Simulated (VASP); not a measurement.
# EuGe2 (P-3m1) in VASP: a series of runs, part 2 of 2

VASP 6.6.1.

## 3. Single point, LDA+U, collinear spin, antiferromagnetic start

File INCAR:

```
PREC     = Accurate       # precision mode
ENCUT    = 520            # plane-wave cutoff, eV
EDIFF    = 1E-6           # SCF threshold, eV
ISMEAR   = 0              # smearing method
SIGMA    = 0.05           # smearing width, eV
LREAL    = False          # projectors in reciprocal space
LASPH    = True           # aspherical terms in the spheres
NELM     = 150            # most SCF steps
ALGO     = Normal         # electronic algorithm
ISIF     = 2              # what is computed and relaxed
LWAVE    = False          # write WAVECAR
LCHARG   = True           # write CHGCAR
ISPIN    = 2              # spin polarisation
MAGMOM   = 7 -7 0 0 0 0   # initial moments
LORBIT   = 11             # projections on sites
LMAXMIX  = 6              # l up to which the mixer works
LDAU     = True           # DFT+U
LDAUTYPE = 2            
LDAUL    = 3 -1           # shell
LDAUU    = 4 0            # U, eV
LDAUJ    = 0 0          
LDAUPRINT= 1            
GGA      = CA             # functional
LELF     = True           # ELF
LVHAR    = True         
NBANDS   = 58             # bands
```

File KPOINTS:

```
regular mesh
0
Gamma
  4 4 2
```

File POSCAR:

```
EuGe2
1.0
    4.3582520061      0.0000000000      0.0000000000
   -2.1791260030      3.7743569534      0.0000000000
    0.0000000000      0.0000000000      8.5812549002
Eu Ge
2 4
Direct
    0.0000000000      0.0000000000      0.0000000000
    0.0000000000      0.0000000000      0.5000000000
    0.6666666667      0.3333333333      0.2578664650
    0.3333333333      0.6666666667      0.2421335350
    0.6666666667      0.3333333333      0.7578664650
    0.3333333333      0.6666666667      0.7421335350
```

Potentials or basis: VASP PAW PBE potentials, release 64 (Eu, Ge_d).

The run is started by

```
cat potpaw_PBE.64/Eu/POTCAR potpaw_PBE.64/Ge_d/POTCAR > POTCAR
mpirun -np 1 vasp_std > vasp.out
```

OUTCAR:

```text
PREC = Accurate
   ENCUT = 520
   EDIFF = 1E-6
   ISMEAR = 0
   LREAL = False
   LASPH = True
   NELM = 150
   ISIF = 2
   ISPIN = 2
   LORBIT = 11
   GGA = CA

 ion  position               nearest neighbor table
   1  0.000  0.000  0.000-
   2  0.000  0.000  0.500-
   3  0.667  0.333  0.258-   4 2.52   4 2.52   4 2.52
   4  0.333  0.667  0.242-   3 2.52   3 2.52   3 2.52
   5  0.667  0.333  0.758-   6 2.52   6 2.52   6 2.52
   6  0.333  0.667  0.742-   5 2.52   5 2.52   5 2.52

  LATTYP: Found a hexagonal cell.
 ALAT       =     4.3582520061
 C/A-ratio  =     1.9689671199

  Lattice vectors:

 A1 = (   4.3582520061,   0.0000000000,   0.0000000000)
 A2 = (  -2.1791260030,   3.7743569534,   0.0000000000)
 A3 = (   0.0000000000,   0.0000000000,   8.5812549002)

Analysis of symmetry for initial positions (statically):
=====================================================================
 Subroutine PRICEL returns following result:

  LATTYP: Found a hexagonal cell.
 ALAT       =     4.3582520061
 C/A-ratio  =     0.9844835599
[... 12 lines left out ...]
 Subroutine GETGRP returns: Found 12 space group operations
 (whereof 12 operations were pure point group operations)
 out of a pool of 24 trial point group operations.

The static configuration has the point symmetry D_3d.

Analysis of symmetry for dynamics (positions and initial velocities):
=====================================================================
 Subroutine PRICEL returns following result:

  LATTYP: Found a hexagonal cell.
 ALAT       =     4.3582520061
 C/A-ratio  =     0.9844835599
[... 12 lines left out ...]
 Subroutine GETGRP returns: Found 12 space group operations
 (whereof 12 operations were pure point group operations)
 out of a pool of 24 trial point group operations.

[... 252 lines left out ...]

 spin component 1

 k-point     1 :       0.0000    0.0000    0.0000
  band No.  band energies     occupation
      1     -35.7650      1.00000
      2     -32.9445      1.00000
      3     -19.9986      1.00000
      4     -19.9986      1.00000
      5     -19.9986      1.00000
      6     -19.9986      1.00000
[... 469 lines left out ...]
     56      10.1972      0.00000
     57      10.3516      0.00000
 Fermi energy:         4.2839984280

 spin component 2

 k-point     1 :       0.0000    0.0000    0.0000
  band No.  band energies     occupation
      1     -35.7650      1.00000
      2     -32.9445      1.00000
      3     -19.9986      1.00000
      4     -19.9986      1.00000
      5     -19.9986      1.00000
      6     -19.9986      1.00000
[... 469 lines left out ...]
     56      10.1972      0.00000
     57      10.3483      0.00000
 [bands above 57 left out]

------------------------ aborting loop because EDIFF is reached ----------------------------------------

  FORCE on cell =-STRESS in cart. coord.  units (eV):
  Direction    XX          YY          ZZ          XY          YZ          ZX
  --------------------------------------------------------------------------------------
  -------------------------------------------------------------------------------------
  Total       -2.3709905     -2.3709905     -1.7568928     -0.0000000     -0.0000000      0.0000000
  in kB      -26.9112752    -26.9112752    -19.9411290     -0.0000000     -0.0000000      0.0000000
  external PRESSURE =     -24.5878932 kB  Pullay stress =       0.0000000 kB

 VOLUME and BASIS-vectors are now :
 -----------------------------------------------------------------------------
  energy-cutoff  :      520.00
  volume of cell :      141.16
      direct lattice vectors                 reciprocal lattice vectors
     4.358252006  0.000000000  0.000000000     0.229449788  0.132472897  0.000000000
    -2.179126003  3.774356953  0.000000000     0.000000000  0.264945794  0.000000000
     0.000000000  0.000000000  8.581254900     0.000000000  0.000000000  0.116533073

 POSITION                                       TOTAL-FORCE (eV/Angst)
 -----------------------------------------------------------------------------------
      0.00000      0.00000      0.00000         0.000000      0.000000     -0.000000
      0.00000      0.00000      4.29063         0.000000      0.000000     -0.000000
      2.17913      1.25812      2.21282        -0.000000      0.000000     -0.008529
     -0.00000      2.51624      2.07781         0.000000     -0.000000      0.008529
      2.17913      1.25812      6.50345        -0.000000      0.000000     -0.008529
     -0.00000      2.51624      6.36844         0.000000     -0.000000      0.008529
 -----------------------------------------------------------------------------------
    total drift:                                0.000000     -0.000000      0.000000

  FREE ENERGIE OF THE ION-ELECTRON SYSTEM (eV)
  ---------------------------------------------------
  free  energy   TOTEN  =       -46.1882598412 eV

  energy  without entropy=      -46.1811236304  energy(sigma->0) =      -46.18469174

 total charge

# of ion       s       p       d       f       tot
--------------------------------------------------
    1        2.026   5.696   0.331   6.726  14.779
    2        2.026   5.696   0.331   6.726  14.779
    3        1.176   1.170  10.019   0.000  12.365
    4        1.176   1.170  10.019   0.000  12.365
    5        1.176   1.170  10.019   0.000  12.365
    6        1.176   1.170  10.019   0.000  12.365
--------------------------------------------------
tot          8.755  16.074  40.738  13.453  79.019

 magnetization (x)

# of ion       s       p       d       f       tot
--------------------------------------------------
    1       -0.006  -0.087   0.060   6.711   6.677
    2        0.006   0.087  -0.060  -6.711  -6.677
    3        0.002  -0.004  -0.000   0.000  -0.003
    4       -0.002   0.004   0.000   0.000   0.003
    5       -0.002   0.004   0.000   0.000   0.003
    6        0.002  -0.004  -0.000   0.000  -0.003
--------------------------------------------------
tot          0.000   0.000   0.000   0.000   0.000
```

OSZICAR:

```text
N       E                     dE             d eps       ncg     rms          rms(c)
DAV:   1     0.952663504358E+03    0.95266E+03   -0.35131E+04  2514   0.612E+03
DAV:   2     0.254245819402E+03   -0.69842E+03   -0.63415E+03  2536   0.123E+03
DAV:   3     0.324582160108E+01   -0.25100E+03   -0.24043E+03  2408   0.321E+02
DAV:   4    -0.312358340271E+02   -0.34482E+02   -0.33818E+02  3070   0.127E+02
[... 17 lines left out ...]
DAV:  22    -0.461882503873E+02   -0.12098E-04   -0.12167E-04  2776   0.510E-02    0.632E-01
DAV:  23    -0.461882554173E+02   -0.50300E-05   -0.47501E-05  2832   0.503E-02    0.624E-01
DAV:  24    -0.461882621023E+02   -0.66849E-05   -0.21300E-05  2824   0.699E-02    0.585E-01
DAV:  25    -0.461882591650E+02    0.29373E-05   -0.93586E-06  2472   0.377E-02    0.635E-01
DAV:  26    -0.461882598412E+02   -0.67621E-06   -0.60695E-06  2104   0.209E-02
   1 F= -.46188260E+02 E0= -.46184692E+02  d E =-.713621E-02  mag=    -0.0000
```

Run time: 2.4 min. Hardware: 1 thread of Intel Xeon 6975P-C (Granite Rapids), shared host; peak memory 0.27 GiB.

What came out:

| Item | Value |
| --- | --- |
| Free energy | -46.1883 eV |
| Pressure | -2.5 GPa |
| Largest force | 0.009 eV/Å |
| Band gap on the k mesh | zero (filled and empty bands overlap) |
| Net moment | 0.00 μB per cell |
| Site moments | Eu +6.68, -6.68; Ge -0.00, +0.00 (each value once) μB |
| Valence electrons inside the program's atomic spheres | Eu 14.78; Ge 12.37 |

Forces in eV/Å, atoms in the order of the input:
```
Eu   0.000  0.000  0.000
Eu   0.000  0.000  0.000
Ge   0.000  0.000 -0.009
Ge   0.000  0.000  0.009
Ge   0.000  0.000 -0.009
Ge   0.000  0.000  0.009
```

Stress tensor (GPa, compression positive):
```
-2.69  0.00  0.00
 0.00 -2.69  0.00
 0.00  0.00 -1.99
```

Eigenvalues of the final occupation matrices:
```
    site  spin  trace                         eigenvalues
site 1 f     1   6.73  0.95 0.95 0.95 0.97 0.97 0.97 0.97
site 1 f     2   0.01  0.00 0.00 0.00 0.00 0.00 0.00 0.00
site 2 f     1   0.01  0.00 0.00 0.00 0.00 0.00 0.00 0.00
site 2 f     2   6.73  0.95 0.95 0.95 0.97 0.97 0.97 0.97
```

Caveat: the k points lie up to 0.42 Å⁻¹ apart, too coarse for converged energies and pressures of a metal; the antiferromagnetic order is the one typed at the start, and another may lie lower; the PAW data sets were made with another functional, which shifts forces and pressure a little; spin-orbit coupling is left out, which moves the levels of the heavy elements. The state reached can hang on the start; a lower one may exist.
